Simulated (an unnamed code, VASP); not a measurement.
**Al2O3 (glassy Al2O3) in two plane-wave programs**

Wanted: the spread between two codes on one cell, functional and k mesh. Of the first pair: The structure shown is the start of the unnamed-code relaxation below; VASP solves that cell, so the two are compared at the walk's first step.

Program: the unnamed code. Level of theory: plane waves, with VASP 6.6.1 beside it; PBE. Results are calculated unless marked as measured.

### 1. The starting structure

The cell holds 200 atoms: 80 Al and 120 O. Its edges and angles: a = 13.046 Å, b = 13.046 Å, c = 13.046 Å, α = 90.0°, β = 90.0°, γ = 90.0°. As first built, before any earlier steps moved the atoms or strained the cell (in the runner's words): 200 atoms (80 Al, 120 O) placed at random at 3.05 g/cm^3, melted at 4500 K for 20 ps at fixed volume with the Morse and Coulomb pair potential with partial charges (Pedone, Malavasi, Menziani, Cormack and Segre, J. Phys. Chem. B 110, 11780 (2006)). Quenched from 4500 K to 300 K at 20 K/ps and fixed volume, held 5 ps. The density is a measured one.

### 2. The unnamed code: relaxation, PBE

The unnamed code runs on its default PAW (the set named soft_2) files.

The two programs are compared at the cell with which this relaxation starts, whose forces are those of its first step.

File input.yaml:

```yaml
crystal:
  lattice:
    - [13.0461, 0.0, 0.0]
    - [0.0, 13.0461, 0.0]
    - [0.0, 0.0, 13.0461]
  atoms:
    - { symbol: Al, position: [0.15106, 0.63887, 0.5013] }
    - { symbol: Al, position: [0.39314, 0.05399, 0.30437] }
    - { symbol: Al, position: [0.7885, 0.14445, 0.74112] }
    - { symbol: Al, position: [0.4402, 0.57524, 0.72538] }
    - { symbol: Al, position: [0.92389, 0.60535, 0.44542] }
    - { symbol: Al, position: [0.09024, 0.24042, 0.37995] }
    - { symbol: Al, position: [0.39214, 0.88875, 0.49322] }
    - { symbol: Al, position: [0.94109, 0.84096, 0.73478] }
    - { symbol: Al, position: [0.23726, 0.13577, 0.95976] }
    - { symbol: Al, position: [0.21748, 0.44556, 0.41294] }
    - { symbol: Al, position: [0.62772, 0.7859, 0.19081] }
    - { symbol: Al, position: [0.52428, 0.76088, 0.55255] }
    - { symbol: Al, position: [0.27048, 0.4386, 0.64388] }
    - { symbol: Al, position: [0.93606, 0.19488, 0.98872] }
    - { symbol: Al, position: [0.44813, 0.90109, 0.12405] }
    - { symbol: Al, position: [0.87894, 0.10195, 0.17452] }
    - { symbol: Al, position: [0.67193, 0.54306, 0.78689] }
    - { symbol: Al, position: [0.51115, 0.61312, 0.09512] }
    - { symbol: Al, position: [0.81348, 0.36488, 0.85636] }
    - { symbol: Al, position: [0.34532, 0.29359, 0.23114] }
    - { symbol: Al, position: [0.82756, 0.51056, 0.25726] }
    - { symbol: Al, position: [0.47866, 0.70347, 0.32443] }
    - { symbol: Al, position: [0.85559, 0.72509, 0.24928] }
    - { symbol: Al, position: [0.48207, 0.17513, 0.56916] }
    - { symbol: Al, position: [0.09003, 0.62307, 0.72841] }
    - { symbol: Al, position: [0.85685, 0.58643, 0.05376] }
    - { symbol: Al, position: [0.73461, 0.75051, 0.64111] }
    - { symbol: Al, position: [0.15872, 0.8755, 0.45036] }
    - { symbol: Al, position: [0.836, 0.53543, 0.6682] }
    - { symbol: Al, position: [0.23205, 0.67324, 0.31181] }
[... 164 atom lines left out ...]
    - { symbol: O, position: [0.45503, 0.29627, 0.14516] }
    - { symbol: O, position: [0.67042, 0.36148, 0.89113] }
    - { symbol: O, position: [0.63496, 0.6194, 0.88427] }
    - { symbol: O, position: [0.39713, 0.4869, 0.6265] }
    - { symbol: O, position: [0.86113, 0.26152, 0.77457] }
    - { symbol: O, position: [0.08492, 0.05415, 0.46565] }
kpoints:
  mp_grid: { grid: [1, 1, 1] }
hamiltonian:
  xc: pbe
scf:
  occupations: { method: fermi_dirac, width: 0.05 }
output:
  forces: true
relax:
  f_tol: 0.05
  max_steps: 150
  cell: {}
```

Started as:

```
dft run input.yaml --threads 4 --pin off --max-ram 8192MiB --backend cpu --events-out ev --progress --plain --runs-dir out
```

Numbers of over 12 decimals in the logs are rounded to 6 here.

The program printed:

```text
Engine: dft, aarch64-unknown-linux-gnu
Pseudopotentials: kind: paw
Pseudopotential: Al, paw, valence charge 3, recommended cutoff 420 eV (normal), Al.paw
Pseudopotential: O, paw, valence charge 6, recommended cutoff 420 eV (normal), O.paw
Functional definition: PBE
  parameter kappa = 0.804
  parameter beta = 0.066725
  exchange = pbe_x(kappa = kappa, mu = beta*pi^2/3)
  correlation = pbe_c(beta = beta)
Crystal: 200 atoms, lattice volume = 2220.456 Å³
Basis set: ecut = 420 eV, 43507 PW (Γ), exchange–correlation on 180×180×180 points (8 copies of the dense FFT grid, shifted against one another)
Bands: 680, of which v1, the nominal top of the filled ones, is band 480 counted from 1 (479 counted from 0)
Symmetry: 1 space group operations
Space group: P1 (ITA 1), of the structure as read, at distance tolerance 1.3e-4 Å
k-points: 1
Non-local potential: Al, projectors of the file, l = 0: 2, l = 1: 2, l = 2: 1
Non-local potential: O, projectors of the file, l = 0: 2, l = 1: 2, l = 2: 1
PAW form: soft (Blöchl's): semilocal exchange-correlation on the pseudo side does not see the compensation charge
PAW one-centre angular grid: Al, 110 points (default); XC on 64 Gauss nodes
PAW one-centre angular grid: O, 110 points (default); XC on 64 Gauss nodes
Initial density: superposition of atomic densities (neutral atoms: chi_scale 0, normalization atom), corrected by the library's trained network
Initial wavefunctions: pseudopotential atomic-orbital guess
Functional: x = pbe(κ = 0.804, μ = 0.219515), c = pbe(β = 0.066725)
SCF iter   1: F=—  HF=-111351.916511 eV  |F-HF|=—  |Δ(HF+E_count)|=         —  Δρ=2.41e-3  dr2=2.33e-1  ethr=1.77e-3  ⟨swp⟩=6.0  Hψ=3052  notcnv=0  defer=88
preconditioner: auto → Resta (q_TF=auto, 2.372 Å⁻¹)  ε∞=3.5  [insulator: Δε(μ)=3.298 eV  Ē_g=15.542 eV  σ=0.050 eV  W_gap=1.00  n_scr=484 (ndim 8)  ℏωp=24.4 eV  f_vac=0.037  D(μ)=0.00/eV (n_scr^D=0)  ε∞_Penn≈3.5]
SCF iter   2: F=—  HF=-111351.885223 eV  |F-HF|=—  |Δ(HF+E_count)|=   3.13e-2  Δρ=1.31e-3  dr2=5.69e-2  ethr=2.43e-5  ⟨swp⟩=2.0  Hψ=1262  notcnv=0  defer=176
SCF iter   3: F=—  HF=-111351.885309 eV  |F-HF|=—  |Δ(HF+E_count)|=   8.65e-5  Δρ=6.12e-4  dr2=1.39e-2  ethr=5.92e-6  ⟨swp⟩=2.0  Hψ=879  notcnv=0  defer=176
SCF iter   4: F=—  HF=-111351.883645 eV  |F-HF|=—  |Δ(HF+E_count)|=   1.66e-3  Δρ=1.88e-4  dr2=7.88e-4  ethr=1.45e-6  ⟨swp⟩=2.0  Hψ=881  notcnv=0  defer=176
SCF iter   5: F=—  HF=-111351.883781 eV  |F-HF|=—  |Δ(HF+E_count)|=   1.35e-4  Δρ=1.20e-4  dr2=2.48e-4  ethr=8.20e-8  ⟨swp⟩=2.0  Hψ=885  notcnv=0  defer=176
SCF iter   6: F=—  HF=-111351.883749 eV  |F-HF|=—  |Δ(HF+E_count)|=   3.20e-5  Δρ=2.73e-5  dr2=1.58e-5  ethr=2.58e-8  ⟨swp⟩=2.0  Hψ=967  notcnv=0  defer=176
SCF iter   7: F=—  HF=-111351.884999 eV  |F-HF|=—  |Δ(HF+E_count)|=   1.25e-3  Δρ=1.22e-5  dr2=2.61e-6  ethr=1.65e-9  ⟨swp⟩=2.0  Hψ=1160  notcnv=0  defer=192
SCF iter   8: F=—  HF=-111351.885001 eV  |F-HF|=—  |Δ(HF+E_count)|=   1.83e-6  Δρ=7.37e-6  dr2=9.65e-7  ethr=2.72e-10  ⟨swp⟩=2.0  Hψ=966  notcnv=0  defer=192
SCF iter   9: F=-111351.885001 eV  HF=-111351.885001 eV  |F-HF|=1.05e-8  |Δ(HF+E_count)|=   7.47e-8  Δρ=1.75e-6  dr2=5.53e-8  ethr=1.04e-11  ⟨swp⟩=2.0  Hψ=2130  notcnv=0
SCF 1 converged in 9 iterations: F = -111351.885001 eV  dr2 = 5.53e-8
  greatest PAW one-centre occupation: 0.866 electrons in one spin orbital (limit 2), on the O atom at site 121 (counted from 0), in its partial waves of l = 0
relax step   1: F+E_penalty+E_count = -111351.88500123 eV  Δ(F+E_penalty+E_count) = +0.000e0 eV  max|allowed force component| = 4.585e0 eV/Å  Δτ_max = 0.0000 Å  P = +4.017 GPa  Ω = 2220.456 Å³  (9 SCF iters, dr2 threshold 1.00e-7 eV, accepted)
Crystal: 200 atoms, lattice volume = 2239.245 Å³
Basis set: ecut = 420 eV, 43711 PW (Γ), exchange–correlation on 180×180×180 points (8 copies of the dense FFT grid, shifted against one another)
Initial density: handed on by an earlier stage of this run
Initial wavefunctions: those handed on with the density
iter 1 solved again at ethr=1.76e-4 eV; its pass at ethr=3.10e-3 eV (dr2=1.69e0 eV) is discarded
SCF iter   1: F=—  HF=-111359.047704 eV  |F-HF|=—  |Δ(HF+E_count)|=         —  Δρ=8.96e-3  dr2=1.71e0  ethr=1.76e-4  ⟨swp⟩=8.0  Hψ=3387  notcnv=0
preconditioner: auto → Resta (q_TF=auto, 2.369 Å⁻¹)  ε∞=3.5  [insulator: Δε(μ)=3.292 eV  Ē_g=15.492 eV  σ=0.050 eV  W_gap=1.00  n_scr=484 (ndim 8)  ℏωp=24.3 eV  f_vac=0.040  D(μ)=0.00/eV (n_scr^D=0)  ε∞_Penn≈3.5]
SCF iter   2: F=—  HF=-111358.656032 eV  |F-HF|=—  |Δ(HF+E_count)|=   3.92e-1  Δρ=4.55e-3  dr2=4.45e-1  ethr=1.76e-4  ⟨swp⟩=3.0  Hψ=1148  notcnv=0  defer=192
SCF iter   3: F=—  HF=-111358.571349 eV  |F-HF|=—  |Δ(HF+E_count)|=   8.47e-2  Δρ=2.23e-3  dr2=8.63e-2  ethr=4.64e-5  ⟨swp⟩=2.0  Hψ=870  notcnv=0  defer=192
[...]
- { symbol: O, position: [0.406631, 0.191514, 0.317653] }
    - { symbol: O, position: [0.566223, 0.157965, 0.456219] }
    - { symbol: O, position: [0.477745, 0.151852, 0.879939] }
    - { symbol: O, position: [0.197483, 0.747580, 0.204940] }
    - { symbol: O, position: [0.939842, 0.515159, 0.328337] }
    - { symbol: O, position: [0.445723, 0.305673, 0.541370] }
    - { symbol: O, position: [0.029241, 0.743187, 0.965333] }
    - { symbol: O, position: [0.744099, 0.637770, 0.701891] }
    - { symbol: O, position: [0.266997, 0.565707, 0.480355] }
    - { symbol: O, position: [0.542963, 0.582103, 0.234185] }
    - { symbol: O, position: [0.230426, 0.264493, 0.184012] }
    - { symbol: O, position: [0.164774, 0.551061, 0.319222] }
    - { symbol: O, position: [0.817551, 0.691547, 0.974629] }
    - { symbol: O, position: [0.189465, 0.743508, 0.413736] }
    - { symbol: O, position: [0.359003, 0.993926, 0.745954] }
    - { symbol: O, position: [0.270796, 0.257070, 0.917793] }
    - { symbol: O, position: [0.825033, 0.668944, 0.360311] }
    - { symbol: O, position: [0.972900, 0.566467, 0.691184] }
    - { symbol: O, position: [0.924583, 0.343831, 0.949163] }
    - { symbol: O, position: [0.497193, 0.879555, 0.595978] }
    - { symbol: O, position: [0.513279, 0.301880, 0.737750] }
    - { symbol: O, position: [0.893011, 0.890821, 0.044748] }
    - { symbol: O, position: [0.955480, 0.082648, 0.073906] }
    - { symbol: O, position: [0.808253, 0.203414, 0.034439] }
[...]
- { symbol: O, position: [0.964877, 0.221661, 0.434729] }
    - { symbol: O, position: [0.190873, 0.611408, 0.061667] }
    - { symbol: O, position: [0.447945, 0.292899, 0.138442] }
    - { symbol: O, position: [0.666802, 0.371142, 0.887225] }
    - { symbol: O, position: [0.639977, 0.585761, 0.898434] }
    - { symbol: O, position: [0.394862, 0.484946, 0.622761] }
    - { symbol: O, position: [0.847443, 0.268135, 0.790078] }
    - { symbol: O, position: [0.084648, 0.049826, 0.458108] }
```

The job ended after 11 min (4 threads of Arm Neoverse V1, shared host; peak memory 3.6 GiB).

The column dr2 measures how far the density is from self-consistency, as an energy; F and HF (Harris–Foulkes) agree once it is small.

### 3. VASP: single point, PBE, start cell, pair 1

The same cell, functional, mesh and smearing now go to VASP, with its own data sets.

Lines of VASP's logs that name or quote its potential files are left out.

File INCAR:

```
SYSTEM = Al2O3
PREC = Accurate
ENCUT = 520
EDIFF = 1E-06
NELM = 120
ISMEAR = -1
SIGMA = 0.05
LREAL = Auto
ALGO = Normal
GGA = PE
NBANDS = 620
LORBIT = 11
LWAVE = .FALSE.
LCHARG = .FALSE.
ISIF = 2
LASPH = .TRUE.
GGA_COMPAT = .FALSE.
EFERMI = MIDGAP
```

File POSCAR:

```
Al2O3
1.0
   13.0461000000      0.0000000000      0.0000000000
    0.0000000000     13.0461000000      0.0000000000
    0.0000000000      0.0000000000     13.0461000000
Al O
80 120
Direct
    0.1510566376      0.6388729199      0.5012992389
    0.3931366462      0.0539931474      0.3043668223
    0.7884961789      0.1444492990      0.7411180353
    0.4402005197      0.5752370440      0.7253815316
    0.9238929642      0.6053533240      0.4454204705
    0.0902415281      0.2404166762      0.3799526295
    0.3921401798      0.8887483616      0.4932201961
    0.9410935069      0.8409563011      0.7347789761
    0.2372586443      0.1357723764      0.9597580886
    0.2174826193      0.4455584428      0.4129433317
    0.6277201616      0.7858977012      0.1908079809
    0.5242792865      0.7608787300      0.5525482711
    0.2704793003      0.4385985084      0.6438782471
    0.9360575191      0.1948781628      0.9887169346
    0.4481262600      0.9010892144      0.1240523988
    0.8789370003      0.1019461755      0.1745195882
    0.6719326082      0.5430588452      0.7868865025
    0.5111489257      0.6131180966      0.0951165482
    0.8134768245      0.3648829919      0.8563632043
    0.3453215904      0.2935896551      0.2311418738
    0.8275576609      0.5105587110      0.2572569580
    0.4786564567      0.7034669365      0.3244264569
    0.8555890266      0.7250902569      0.2492775619
    0.4820674378      0.1751327983      0.5691585991
    0.0900269046      0.6230674301      0.7284092564
    0.8568537724      0.5864281279      0.0537631936
    0.7346103433      0.7505078146      0.6411111367
    0.1587217636      0.8755030239      0.4503568116
    0.8359969646      0.5354320448      0.6681996919
    0.2320463587      0.6732433448      0.3118096596
[... 164 atom lines left out ...]
    0.4550325385      0.2962724492      0.1451621557
    0.6704225784      0.3614796759      0.8911322158
    0.6349637056      0.6194034999      0.8842719280
    0.3971301768      0.4868964671      0.6265014066
    0.8611309127      0.2615187681      0.7745686450
    0.0849219307      0.0541464499      0.4656487379
```

File KPOINTS:

```
Automatic mesh
0
Gamma
1 1 1
0 0 0
```

The projector-augmented-wave data sets are Al and O (PBE family, release 64).

Started as:

```
export OMP_NUM_THREADS=3
mpirun -np 1 vasp_gam
```

The program printed:

```text
[banner, memory and clock lines left out]
running    1 mpi-ranks, on    1 nodes
[...]
Offloading initialized ...    1 GPUs detected
[...]
LDA part: xc-table for (Slater+PW92), standard interpolation
 POSCAR, INCAR and KPOINTS ok, starting setup
[...]
entering main loop
       N       E                     dE             d eps       ncg     rms          rms(c)
DAV:   1     0.819711704217E+04    0.81971E+04   -0.56218E+05  1256   0.153E+03
DAV:   2    -0.934266757785E+03   -0.91314E+04   -0.88135E+04  1524   0.364E+02
DAV:   3    -0.166074583801E+04   -0.72648E+03   -0.72115E+03  1456   0.108E+02
DAV:   4    -0.167408331518E+04   -0.13337E+02   -0.13282E+02  1456   0.160E+01
[...]
DAV:  16    -0.145571418037E+04   -0.99980E-05   -0.95736E-05  1376   0.221E-02    0.156E-02
DAV:  17    -0.145571417902E+04    0.13498E-05   -0.45618E-05  1480   0.126E-02    0.726E-03
DAV:  18    -0.145571417941E+04   -0.38489E-06   -0.76403E-06  1416   0.441E-03
   1 F= -.14557142E+04 E0= -.14557142E+04  d E =-.838722E-13
```

Hardware: 1 × NVIDIA H100 80GB HBM3 (shared with other runs) with 1 MPI rank × 3 threads of AMD EPYC 7R13 (Zen 3), shared host.

OUTCAR, selected parts (step 3):

```text
  FREE ENERGIE OF THE ION-ELECTRON SYSTEM (eV)
  ---------------------------------------------------
  free  energy   TOTEN  =     -1455.7141794081 eV

  energy  without entropy=    -1455.7141794081  energy(sigma->0) =    -1455.71417941
```

The run ends at a pressure of 4.00 GPa, with forces up to 4.8 eV/Å.

### 4. Side by side

Known differences besides the potentials themselves: the cutoff is 420 eV in the unnamed code and 520 eV in VASP (PREC = Accurate, projectors in real space). Total energies have different zeros and are not compared.

Forces on 7 of the 200 atoms, those with the largest forces and the largest differences (eV/Å; atoms numbered as in POSCAR):

```
atom         unnamed x, y, z            VASP x, y, z
Al26   -2.710, 0.159, -1.325   -2.740, 0.165, -1.337
Al41    3.385, 0.348, -1.271    3.475, 0.336, -1.268
 O94  -2.596, -1.174, -0.498  -2.621, -1.189, -0.507
O100    2.373, -1.793, 0.085    2.400, -1.814, 0.081
O132    2.834, 0.279, -0.880    2.919, 0.275, -0.888
O151    -4.585, 0.785, 0.526    -4.677, 0.806, 0.534
O174    -1.403, 3.036, 1.564    -1.438, 3.095, 1.604
```

The forces differ by 17 meV/Å r.m.s., which is 1.7 % of the r.m.s. force of 0.956 eV/Å (both taken over all components).

### 5. The unnamed code: relaxation, PBE

This run makes the geometry at which the two programs are then compared. The cell compared in this pair holds 2238.15 Å³, against 2220.46 Å³ for the pair before.

The structure compared here is the end of the unnamed-code relaxation.

This is the run of step 2 again, met here at its other cell.

### 6. VASP: single point, PBE, relaxed cell, pair 2

The same cell, functional, mesh and smearing now go to VASP, with its own data sets.

INCAR, as its differences from that of step 3:

```diff
@@ -2,3 +2,3 @@
 PREC = Accurate
-ENCUT = 520
+ENCUT = 600
 EDIFF = 1E-06
```

File POSCAR:

```
Al2O3
1.0
   13.0313000000      0.0510070000      0.0697850000
    0.0510070000     13.1397350000      0.0480630000
    0.0697850000      0.0480630000     13.0719400000
Al O
80 120
Direct
    0.1316600000      0.6466400000      0.4961400000
    0.3901100000      0.0529800000      0.3006200000
    0.7691700000      0.1653900000      0.7504600000
    0.4460600000      0.5764200000      0.7170900000
    0.9260000000      0.5956600000      0.4410500000
    0.0879900000      0.2407500000      0.3762000000
    0.3868700000      0.8918100000      0.4937200000
    0.9436600000      0.8593800000      0.7305000000
    0.2409800000      0.1338200000      0.9578700000
    0.2183600000      0.4489300000      0.4130700000
    0.6331700000      0.7798700000      0.1891400000
    0.5290600000      0.7562700000      0.5426800000
    0.2668500000      0.4323100000      0.6524500000
    0.9473200000      0.2049100000      0.9875000000
    0.4609400000      0.8927900000      0.1266100000
    0.8690700000      0.0998800000      0.1774600000
    0.6739800000      0.5397600000      0.7770900000
    0.5029800000      0.6215400000      0.1097400000
    0.8118200000      0.3790000000      0.8742100000
    0.3435700000      0.2978100000      0.2391600000
    0.8218400000      0.5004600000      0.2602400000
    0.4837300000      0.6919700000      0.3185300000
    0.8587900000      0.7170200000      0.2309600000
    0.4729600000      0.1743200000      0.5610200000
    0.0933400000      0.6232300000      0.7272400000
    0.8543100000      0.5726500000      0.0393100000
    0.7426600000      0.7602000000      0.6459000000
    0.1589900000      0.8751400000      0.4359600000
    0.8439800000      0.5451600000      0.6675800000
    0.2366500000      0.6669600000      0.3073600000
[... 164 atom lines left out ...]
    0.4479500000      0.2929000000      0.1384400000
    0.6668000000      0.3711400000      0.8872200000
    0.6399800000      0.5857600000      0.8984300000
    0.3948600000      0.4849500000      0.6227600000
    0.8474400000      0.2681400000      0.7900800000
    0.0846500000      0.0498300000      0.4581100000
```

KPOINTS is that of step 3.

The program printed:

```text
[... set-up lines as in an earlier step ...]
 entering main loop
       N       E                     dE             d eps       ncg     rms          rms(c)
DAV:   1     0.885235817686E+04    0.88524E+04   -0.60650E+05  1248   0.171E+03
DAV:   2    -0.858510039125E+03   -0.97109E+04   -0.93441E+04  1524   0.381E+02
DAV:   3    -0.166524552275E+04   -0.80674E+03   -0.80077E+03  1464   0.114E+02
DAV:   4    -0.168069761734E+04   -0.15452E+02   -0.15387E+02  1464   0.173E+01
[...]
DAV:  17    -0.146860686663E+04    0.23076E-05   -0.61472E-05  1456   0.134E-02    0.106E-02
DAV:  18    -0.146860686619E+04    0.44125E-06   -0.12535E-05  1424   0.654E-03    0.658E-03
DAV:  19    -0.146860686610E+04    0.90487E-07   -0.67931E-06  1432   0.520E-03
   1 F= -.14686069E+04 E0= -.14686069E+04  d E =-.715279E-12
```

Hardware: 1 × NVIDIA H100 80GB HBM3 (shared with other runs) with 1 MPI rank × 3 threads of AMD EPYC 7R13 (Zen 3), shared host.

Parts of OUTCAR (step 6):

```text
  FREE ENERGIE OF THE ION-ELECTRON SYSTEM (eV)
  ---------------------------------------------------
  free  energy   TOTEN  =     -1468.6068660968 eV

  energy  without entropy=    -1468.6068660968  energy(sigma->0) =    -1468.60686610
```

The run ends at a pressure of -0.34 GPa, with forces up to 0.043 eV/Å.

### 7. Comparison

What differs besides the data sets and the points named for the pairs above, as far as they apply: the cutoff is 420 eV in the unnamed code and 600 eV in VASP (PREC = Accurate, projectors in real space). Total energies have different zeros and are not compared.

Both answers:

```
              quantity  unnamed  VASP  difference
        pressure (GPa)   -0.01  -0.34       +0.33
gap on the k mesh (eV)   2.997  2.979      +0.018
```

The largest component of a force difference here is 45 meV/Å. A gap on the mesh is an upper bound, since the band edges may lie between its points.

### 8. Outcome

```yaml
r_m_s_force_difference_single_point_pbe_start_cell_pair_1: 1.7 % of the r.m.s. force
difference_in_gap_on_the_k_mesh_single_point_pbe_relaxed_cell_pair_2: 0.018 eV
r_m_s_force_difference_single_point_pbe_relaxed_cell_pair_2: 8.3 meV/Å
```

In words: The r.m.s. force difference is 8.3 meV/Å (single point, PBE, relaxed cell, pair 2), within the 12 meV/Å picked in this series as the mark of a large difference. How closely two codes agree says nothing of how well the functional describes the real material.

[Lines on the potential files, build, host, timing and source positions are cut from VASP's logs without a mark.]

[Logs are printed without paths, hosts, clocks, repeated set-up lines and the standing remarks that a program may print on its own settings, such as how far it seeks lower states.]

[Hosts, paths, dates, database ids (printed as entryN), source tags and the programs' standing remarks are cut or masked in the printed files.]

[VASP runs that did not converge can be left out without a line of their own.]
